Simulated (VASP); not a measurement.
# MoRh (P-6m2) in VASP: further runs

The runs below take MoRh through single point, with PBEsol.

Everything below comes from runs of VASP 6.6.1. Logs are shortened: lines on timing, memory, paths and dates and some standing lists are left out, and cuts for length are marked.

### Step 1. The cell of the first run

It takes space group P-6m2 (No. 187, hexagonal). The conventional cell has a = 2.719 Å, b = 2.719 Å, c = 4.316 Å, α = 90.00°, β = 90.00°, γ = 120.00°. Mo (site symmetry -6m2) has 6 Rh at 2.67 Å and 6 Mo at 2.72 Å within 3.5 Å. Rh (site symmetry -6m2) has 6 Mo at 2.67 Å and 6 Rh at 2.72 Å within 3.5 Å.

### Step 2. Single point, PBEsol

The input, INCAR:

```
PREC = Accurate ; ENCUT = 520
EDIFF = 1E-7 ; ISMEAR = 1
SIGMA = 0.05 ; LREAL = False
LASPH = True ; NELM = 60
ALGO = Normal ; ISIF = 2
LWAVE = False ; LCHARG = True
GGA = PS ; LELF = True
LVHAR = True ; NBANDS = 22
```

The input, KPOINTS:

```
regular mesh
0
Gamma
  12 12 7
```

The input, POSCAR:

```
MoRh
1.0
    2.7188069002      0.0000000000      0.0000000000
   -1.3594029638      2.3545558508      0.0000000000
    0.0000000000      0.0000000000      4.3157335620
Mo Rh
1 1
Direct
    0.0000000000      0.0000000000      0.5000000000
    0.3333333333      0.6666666667      0.0000000000
```

Potentials or basis: VASP PAW PBE potentials, release 64 (Mo_sv, Rh_pv).

Launch:

```
> cat potpaw_PBE.64/Mo_sv/POTCAR potpaw_PBE.64/Rh_pv/POTCAR > POTCAR
> mpirun -np 1 vasp_std > vasp.out
```

OUTCAR:

```text
PREC = Accurate
   ENCUT = 520
   EDIFF = 1E-7
   ISMEAR = 1
   LREAL = False
   LASPH = True
   NELM = 60
   ISIF = 2
   GGA = PS

 ion  position               nearest neighbor table
   1  0.000  0.000  0.500-   2 2.67   2 2.67   2 2.67   2 2.67   2 2.67   2 2.67
   2  0.333  0.667  0.000-   1 2.67   1 2.67   1 2.67   1 2.67   1 2.67   1 2.67

  LATTYP: Found a hexagonal cell.
 ALAT       =     2.7188069002
 C/A-ratio  =     1.5873630311

  Lattice vectors:

 A1 = (   2.7188069002,   0.0000000000,   0.0000000000)
 A2 = (  -1.3594029638,   2.3545558508,   0.0000000000)
 A3 = (   0.0000000000,   0.0000000000,   4.3157335620)

Analysis of symmetry for initial positions (statically):
=====================================================================
 Subroutine PRICEL returns:
 Original cell was already a primitive cell.

 Routine SETGRP: Setting up the symmetry group for a
 hexagonal supercell.

 Subroutine GETGRP returns: Found 12 space group operations
 (whereof 12 operations were pure point group operations)
 out of a pool of 24 trial point group operations.

The static configuration has the point symmetry D_3h.

Analysis of symmetry for dynamics (positions and initial velocities):
=====================================================================
 Subroutine PRICEL returns:
 Original cell was already a primitive cell.

 Routine SETGRP: Setting up the symmetry group for a
 hexagonal supercell.

 Subroutine GETGRP returns: Found 12 space group operations
 (whereof 12 operations were pure point group operations)
 out of a pool of 24 trial point group operations.

The dynamic configuration has the point symmetry D_3h.

 Subroutine INISYM returns: Found 12 space group operations
 (whereof 12 operations are pure point group operations),
 and found     1 'primitive' translations

----------------------------------------------------------------------------------------

                                     Primitive cell

  volume of cell :      27.6275

  direct lattice vectors                    reciprocal lattice vectors
     2.718806900  0.000000000  0.000000000     0.367808394  0.212354199  0.000000000
    -1.359402964  2.354555851  0.000000000     0.000000000  0.424708549  0.000000000
     0.000000000  0.000000000  4.315733562     0.000000000  0.000000000  0.231710319

  length of vectors
     2.718806900  2.718806663  4.315733562     0.424708512  0.424708549  0.231710319

[... 77 lines left out ...]
   LASPH  =      T    aspherical Exc in radial PAW
   ENCUT  =  520.0 eV  38.22 Ry    6.18 a.u.   5.06  5.06  8.02*2*pi/ulx,y,z
   NELM   =     60;   NELMIN=  2; NELMDL= -5     # of ELM steps
   EDIFF  = 0.1E-06   stopping-criterion for ELM
   LREAL  =      F    real-space projection
   EDIFFG = 0.1E-05   stopping-criterion for IOM
   NSW    =      0    number of steps for IOM
   IBRION =     -1    ionic relax: 0-MD 1-quasi-New 2-CG
   NFREE  =      0    steps in history (QN), initial steepest desc. (CG)
   ISIF   =      2    stress and relaxation
   ISYM   =      2    0-nonsym 1-usesym 2-fastsym
   POTIM  = 0.5000    time-step for ionic-motion
   TEBEG  =    0.0;   TEEND  =   0.0 temperature during run
   PSTRESS=    0.0 pullay stress
   NELECT =      29.0000    total number of electrons
   NUPDOWN=      -1.0000    fix difference up-down
   EMIN   =  10.00;   EMAX   =-10.00  energy-range for DOS
   EFERMI =   0.00;   METHOD = LEGACY
   ISMEAR =     1;   SIGMA  =   0.05  broadening in eV -4-tet -1-fermi 0-gaus
   EFERMI_NEDOS =   21; number of points for ismear=-14 and -15
   IALGO  =     38    algorithm
   IMIX   =      4    mixing-type and parameters
     AMIX     =   0.40;   BMIX     =  1.00
     AMIX_MAG =   1.60;   BMIX_MAG =  1.00
  volume/ion in A,a.u.               =      13.81        93.22
  Fermi-wavevector in a.u.,A,eV,Ry     =   1.663771  3.144071 37.662740  2.768133
  Thomas-Fermi vector in A             =   2.750430
   LORBIT       =      0    0 simple, 1 ext, 2 COOP (PROOUT), +10 PAW based schemes
   GGA     = PS    functional components
   LHFCALC =     F    Hartree Fock is set to
   AEXX    =    0.0000 exact exchange contribution
   IVDW    =     0    specifies the selected vdW correction
   LEPSILON=     F    determine dielectric tensor
   LRPA    =     F    only Hartree local field effects (RPA)
 non-spin polarized calculation
 Methfessel and Paxton  Order N= 1 SIGMA  =   0.05
  energy-cutoff  :      520.00
  volume of cell :       27.63
 maximum number of plane-waves:       759
   NGX = 11   NGY = 11   NGZ = 17

 number of electron      29.0000009 magnetization

 Free energy of the ion-electron system (eV)
  ---------------------------------------------------
  ext. energy  EPLUGINS =         0.00000000
  ---------------------------------------------------
  free energy    TOTEN  =       -20.11537503 eV

  energy without entropy =      -20.11584795  energy(sigma->0) =      -20.11553267

 E-fermi :  13.1011     XC(G=0): -14.2177

 val. band max:       13.0678434106   @ k =   0.3333   0.2500   0.4286
 cond. band min:      13.1288408743   @ k =   0.4167   0.0000   0.2857
 fundamental gap:      0.0609974637
 Fermi energy:        13.1010787383

 k-point     1 :       0.0000    0.0000    0.0000
  band No.  band energies     occupation
      1     -47.7640      2.00000
      2     -33.8222      2.00000
      3     -33.4235      2.00000
      4     -33.4234      2.00000
      5     -21.9454      2.00000
      6     -21.0700      2.00000
[... 589 lines left out ...]
     21      25.9365      0.00000
     22      28.3967      0.00000

 [... further k-points ...]

------------------------ aborting loop because EDIFF is reached ----------------------------------------

  FORCE on cell =-STRESS in cart. coord.  units (eV):
  Direction    XX          YY          ZZ          XY          YZ          ZX
  --------------------------------------------------------------------------------------
  -------------------------------------------------------------------------------------
  Total        1.5840858      1.5840858      2.5930860      0.0000003      0.0000000     -0.0000000
  in kB       91.8644109     91.8644115    150.3784194      0.0000190      0.0000000     -0.0000000
  external PRESSURE =     111.3690806 kB  Pullay stress =       0.0000000 kB

 VOLUME and BASIS-vectors are now :
 -----------------------------------------------------------------------------
  energy-cutoff  :      520.00
  volume of cell :       27.63
      direct lattice vectors                 reciprocal lattice vectors
     2.718806900  0.000000000  0.000000000     0.367808394  0.212354199  0.000000000
    -1.359402964  2.354555851  0.000000000     0.000000000  0.424708549  0.000000000
     0.000000000  0.000000000  4.315733562     0.000000000  0.000000000  0.231710319

 POSITION                                       TOTAL-FORCE (eV/Angst)
 -----------------------------------------------------------------------------------
      0.00000      0.00000      2.15787        -0.000000      0.000000      0.000000
      0.00000      1.56970      0.00000         0.000000      0.000000      0.000000
 -----------------------------------------------------------------------------------
    total drift:                                0.000002     -0.000000     -0.000000

  FREE ENERGIE OF THE ION-ELECTRON SYSTEM (eV)
  ---------------------------------------------------
  free  energy   TOTEN  =       -20.1153750276 eV

  energy  without entropy=      -20.1158479488  energy(sigma->0) =      -20.11553267
```

stdout:

```text
POSCAR found type information on POSCAR MoRh
 POSCAR found :  2 types and       2 ions
 scaLAPACK will be used
 -----------------------------------------------------------------------------
|                                                                             |
|                                                                             |
|     You enforced a specific xc type in the INCAR file but a different       |
|     I HOPE YOU KNOW WHAT YOU ARE DOING!                                     |
|                                                                             |
 -----------------------------------------------------------------------------

 LDA part: xc-table for (Slater+PW92), standard interpolation
 POSCAR, INCAR and KPOINTS ok, starting setup
 FFT: planning ... GRIDC
 FFT: planning ... GRID_SOFT
 FFT: planning ... GRID
 WAVECAR not read
 entering main loop
```

It took 30 s on 1 thread of Intel Xeon Platinum 8259CL at 2.50GHz (Skylake/Cascade Lake), shared host; peak memory 0.17 GiB.

What came out:

| Quantity | Value |
| --- | --- |
| Free energy | -20.1154 eV |
| Pressure | 11.1 GPa |

Caveat: the PAW data sets were made with another functional, which shifts forces and pressure a little.

### Step 3. Single point, PBEsol

This run uses another cell than the first one, of 14.21 Å³/atom, 1.029 times its volume.

The input, INCAR:

```
PREC = Accurate
ENCUT = 520
EDIFF = 1E-6
ISMEAR = 1
SIGMA = 0.05
LREAL = False
LASPH = True
NELM = 80
ALGO = Normal
ISIF = 2
LWAVE = False
LCHARG = False
GGA = PS
NBANDS = 22
```

KPOINTS is that of step 2.

The input, POSCAR:

```
MoRh
1.0
    2.7448257721      0.0000000000      0.0000000000
   -1.3724123951      2.3770888549      0.0000000000
    0.0000000000      0.0000000000      4.3570349573
Mo Rh
1 1
Direct
    0.0000000000      0.0000000000      0.5000000000
    0.3333333333      0.6666666667      0.0000000000
```

Potentials or basis: VASP PAW PBE potentials, release 64 (Mo_sv, Rh_pv).

Launch:

```
> cat potpaw_PBE.64/Mo_sv/POTCAR potpaw_PBE.64/Rh_pv/POTCAR > POTCAR
> mpirun -np 1 vasp_std > vasp.out
```

It took 25 s on 1 thread of Intel Xeon Platinum 8259CL at 2.50GHz (Skylake/Cascade Lake), shared host; peak memory 0.17 GiB.

It converged, with:

```
Free energy : -20.1481 eV
Pressure    : 2.0 GPa
```

Stress tensor (GPa, compression positive):
```
0.34 0.00 0.00
0.00 0.34 0.00
0.00 0.00 5.24
```

Levels at points of the mesh, in eV from the Fermi level:
```
           k point  band 12  band 13  band 14  band 15  band 16  band 17  band 18  band 19
(0.00, 0.00, 0.00)    -2.00    -1.56    -1.56    -0.60    -0.60     1.40     2.62     2.62
(0.50, 0.00, 0.00)    -1.74    -1.63    -0.91     0.37     2.96     4.12     4.48     7.10
```

Caveat: the PAW data sets were made with another functional, which shifts forces and pressure a little.

[end of part 1 of 3]
